**Q:** What sets the Raman frequencies of white tin?

**A:** β-Sn has two atoms in its primitive cell, and its optical modes at the zone centre move one against the other: along c in B1g, within the ab plane in the twofold Eg pair. The masses are the same, so squared frequencies compare the restoring forces directly. The force for B1g is only about a tenth of that for Eg. Compression stiffens both.

**Q:** Which measured values are to be reproduced?

**A:** Two lines from "Response of the mode Grüneisen parameters with anisotropic compression: A pressure and temperature dependent Raman study of β-Sn" (Physical Review B, 2020). Tin of 99.5 % purity was compressed in KBr in a diamond anvil cell, with the pressure read from a fluorescent marker.

| quantity, as the paper describes it | measured | unit | conditions | method | source |
| --- | --- | --- | --- | --- | --- |
| Raman mode: B1g | 52.1 | cm⁻¹ | 300 K, 10.86 GPa | Raman scattering, 514.5 nm | this paper |
| Raman mode: Eg | 171.0 | cm⁻¹ | 300 K, 10.86 GPa | Raman scattering, 514.5 nm | this paper |

At zero pressure on the same isotherm the lines lie at 40.0 and 125.1 cm⁻¹, so compression raises them by 12.1 and 45.9 cm⁻¹.

**Q:** Why use PBE, and how close does it come?

**A:** Phonons follow from the curvature of the ground-state energy, so a semilocal functional is the natural first rung. PBE tends to make cells too large and modes too soft; LDA usually errs the other way. A meta-GGA such as r2SCAN may improve the cell at higher cost, but one planned level is missing at one pressure: the r2SCAN relaxation at 10.9 GPa timed out, its volume at 47.83 Å³ after starting from 54.34. The table holds PBE. PBEsol phonons with the same pressure and settings give 48.5 and 174.8 cm⁻¹, which is 3.6 too low for B1g and 3.8 too high for Eg.

| quantity | unit | measured | PBE: value, miss |
| --- | --- | --- | --- |
| B1g Raman mode at 10.9 GPa | cm⁻¹ | 52.1 | 47.1, −5.0 (−9.6 %) |
| Eg Raman mode at 10.9 GPa | cm⁻¹ | 171.0 | 168.6, −2.4 (−1.4 %) |
| CPU time of the runs behind the values | min |  | 9.9 (Xeon 6975P) |

With PBE both modes come out too low, B1g by nearly a tenth. The percentages exaggerate the contrast, because a soft mode magnifies small force errors. Measured by squared frequency, the shortfall is smaller for B1g than for Eg.

**Q:** How would I set up such a run?

**A:** VASP first relaxes cell and atoms under static pressure (`ISIF = 3`, `PSTRESS = 109.0`, in kbar). It then displaces the atoms by 0.015 Å (`IBRION = 6`, `POTIM`) and builds the harmonic force constants. Zone-centre modes need only the two-atom cell, which keeps the job to minutes on one core. The tight `EDIFF` limits noise in the forces. In the output, the equal pair at the top is Eg, the third line is B1g, and the three zeros are the acoustic modes.

The input:

```
=== INCAR.step1 ===
ALGO = Normal
EDIFF = 1E-8
EDIFFG = -0.002
ENCUT = 600
GGA = PE
IBRION = 2
ISIF = 3
ISMEAR = 0
LASPH = True
LCHARG = False
LREAL = False
LWAVE = False
NELM = 80
NSW = 40
PREC = Accurate
PSTRESS = 109.0
SIGMA = 0.03
=== INCAR.step2 ===
ALGO = Normal
EDIFF = 1E-8
ENCUT = 600
GGA = PE
IBRION = 6
ISIF = 2
ISMEAR = 0
LASPH = True
LCHARG = False
LREAL = False
LWAVE = False
NELM = 80
NFREE = 2
NSW = 1
POTIM = 0.015
PREC = Accurate
PSTRESS = 109.0
SIGMA = 0.03
=== KPOINTS ===
k-points
0
Gamma
  12 12 12
=== POSCAR at the start ===
Sn
1.0
   -2.8271075445      2.8271075445      1.5185226766
    2.8271075445     -2.8271075445      1.5185226766
    2.8271075445      2.8271075445     -1.5185226766
  Sn
     2
Direct
     0.0000000000000000    0.0000000000000000    0.0000000000000000
     0.7500000000000000    0.2500000000000000    0.5000000000000000
=== PAW datasets ===
Sn_d (PBE set)
[the cell comes from an earlier relaxation]
```

Command:

```
cp INCAR.step1 INCAR
mpirun -np 1 vasp_std > vasp.out
cp CONTCAR POSCAR
cp INCAR.step2 INCAR
mpirun -np 1 vasp_std > vasp.out
```

Output ([...] marks what is left out):

```
--- OSZICAR ---
[last line of the first step]
   1 F= -.40695467E+01 E0= -.40693490E+01  d E =-.406955E+01
--- OUTCAR ---
 The point group associated with its full space group is D_4h.
 Subroutine INISYM returns: Found 16 space group operations
 Found    163 irreducible k-points:
[...]
   1 f  =    5.054772 THz    31.760070 2PiTHz  168.609051 cm-1    20.904849 meV
   2 f  =    5.054772 THz    31.760070 2PiTHz  168.609051 cm-1    20.904849 meV
   3 f  =    1.411506 THz     8.868753 2PiTHz   47.082767 cm-1     5.837516 meV
   4 f  =    0.000000 THz     0.000000 2PiTHz    0.000000 cm-1     0.000000 meV
   5 f  =    0.000000 THz     0.000000 2PiTHz    0.000000 cm-1     0.000000 meV
   6 f/i=    0.000000 THz     0.000000 2PiTHz    0.000000 cm-1     0.000000 meV
```

It took 9.9 min of wall time (9.9 min of CPU time) on 1 MPI rank of Intel Xeon 6975P-C (Granite Rapids), shared host; peak memory 0.73 GiB.

**Q:** Is the PBE cell to blame for the misses?

**A:** Only in part. At 10.9 GPa PBE gives a = 5.654 and c = 3.037 Å, against 5.5831 and 2.9663 Å in the paper's experimental cell, which rests on earlier compression data. The volume is about 5 % too large, much as at zero pressure. This looks like PBE's own error: LDA comes within 1 % of the paper's volume at this pressure, and PBEsol, within 1 % at zero pressure, is about 1 % too large here (a = 5.587, c = 2.997 Å). Both PBE axes lie roughly 30 % of the way back to the uncompressed cell.

Going by the measured shifts, that should cost about 4 cm⁻¹ in B1g and 14 cm⁻¹ in Eg. The first figure would be most of the B1g miss, and the second far exceeds the Eg miss. PBEsol shows smaller effects: with about three quarters of the volume error gone, B1g gains only 1.5 cm⁻¹ and Eg 6.2. The functional changes along with the cell, and c is still 1 % too long, so this is no clean test. It suggests, though, that much of the B1g miss survives a good cell, while Eg crosses to the high side. PBE's close match for Eg then looks like a cancellation. The equations of state listed in the paper differ by more than 1 % in volume at this pressure, which could trim the estimates of 4 and 14 cm⁻¹ by about a quarter without reversing them; at the large end of that spread the PBEsol volume is about right.

**Q:** Could temperature or the k-point mesh be responsible instead?

**A:** Temperature has the wrong sign. The run leaves out zero-point and thermal pressure, which would enlarge the cell further, and anharmonic softening, as a rough rule 1 to 3 % for optical modes. B1g may respond more: the paper sees it shift strongly with temperature even at fixed volume, and attributes this to the cell's changing shape. Including them should lower both computed values. Softening would, however, take back part of the Eg overshoot expected at the measured cell.

The mesh is a more serious suspect. The crystal is metallic, yet it ran with a mesh and a narrow smearing chosen for a semiconductor. Analysis of the runs, not a warning from VASP, suggests that this softens the optical modes by up to a few per cent. Taken alone, that could cover the whole Eg miss and part of the B1g miss. At the measured cell, though, curing it would add to the expected Eg overshoot. The small difference between F and E0 in the output doesn't bound the error, and an equal force error would shift B1g about thirteen times as much in per cent as Eg. Spin-orbit coupling is also absent; I would guess that its effect is small, but nothing here tests it.

**Q:** Do the paper's own calculations help?

**A:** Partly. Its SCAN phonons, on a cell relaxed at pressure, give 56.0 and 173.9 cm⁻¹, both too high. The paper regards agreement within 7.1 cm⁻¹, over both pressures, as sufficient. Its a axis is nearly right but c is about 3 % too long. By the paper's analysis averaged over all temperatures, that should soften B1g, yet B1g is still too high. The argument is weaker at 300 K, where the paper finds both modes more sensitive to strain within the ab plane. Eg, which in the paper's averaged analysis hardly responds to c, overshoots by 2.9 cm⁻¹, close to the 3.8 of PBEsol at nearly the same a.

For B1g, SCAN lands above the measurement and PBE and PBEsol below it, and I can't resolve that difference. The SCAN work also used fewer valence electrons, a lower cutoff and broader smearing, so the gap between its results and these can't be assigned to the functional. PBE phonons with a denser mesh and metallic smearing, first at the PBE cell and then at the measured one, would help to separate the causes.

**Q:** What can the measurement itself decide?

**A:** It identifies the modes securely: they lie far apart, and the calculation reproduces their order and spacing. It also makes a pressure error an unlikely cause of the B1g miss. That line rises by only about 1 cm⁻¹ per GPa on average, so the pressure would have to be wrong by more than 4 GPa. A misreading close to the laser line is unlikely to reach 5 cm⁻¹ either, since the paper finds only slight differences from earlier B1g data, though it gives no uncertainties for these frequencies.

The strain state is less certain. At 300 K β-Sn begins to transform just above 10.8 GPa, in a way that depends strongly on stress, and the KBr may not have kept the load hydrostatic. The γ phase has no Raman-active modes, so the lines belong to β-Sn, but they don't show how much γ-Sn is present or how distorted the remaining β-Sn is. Without lattice constants from the same loading, a few cm⁻¹ in B1g could reflect the cell's shape as well as the functional, and the two lines can't tell which.
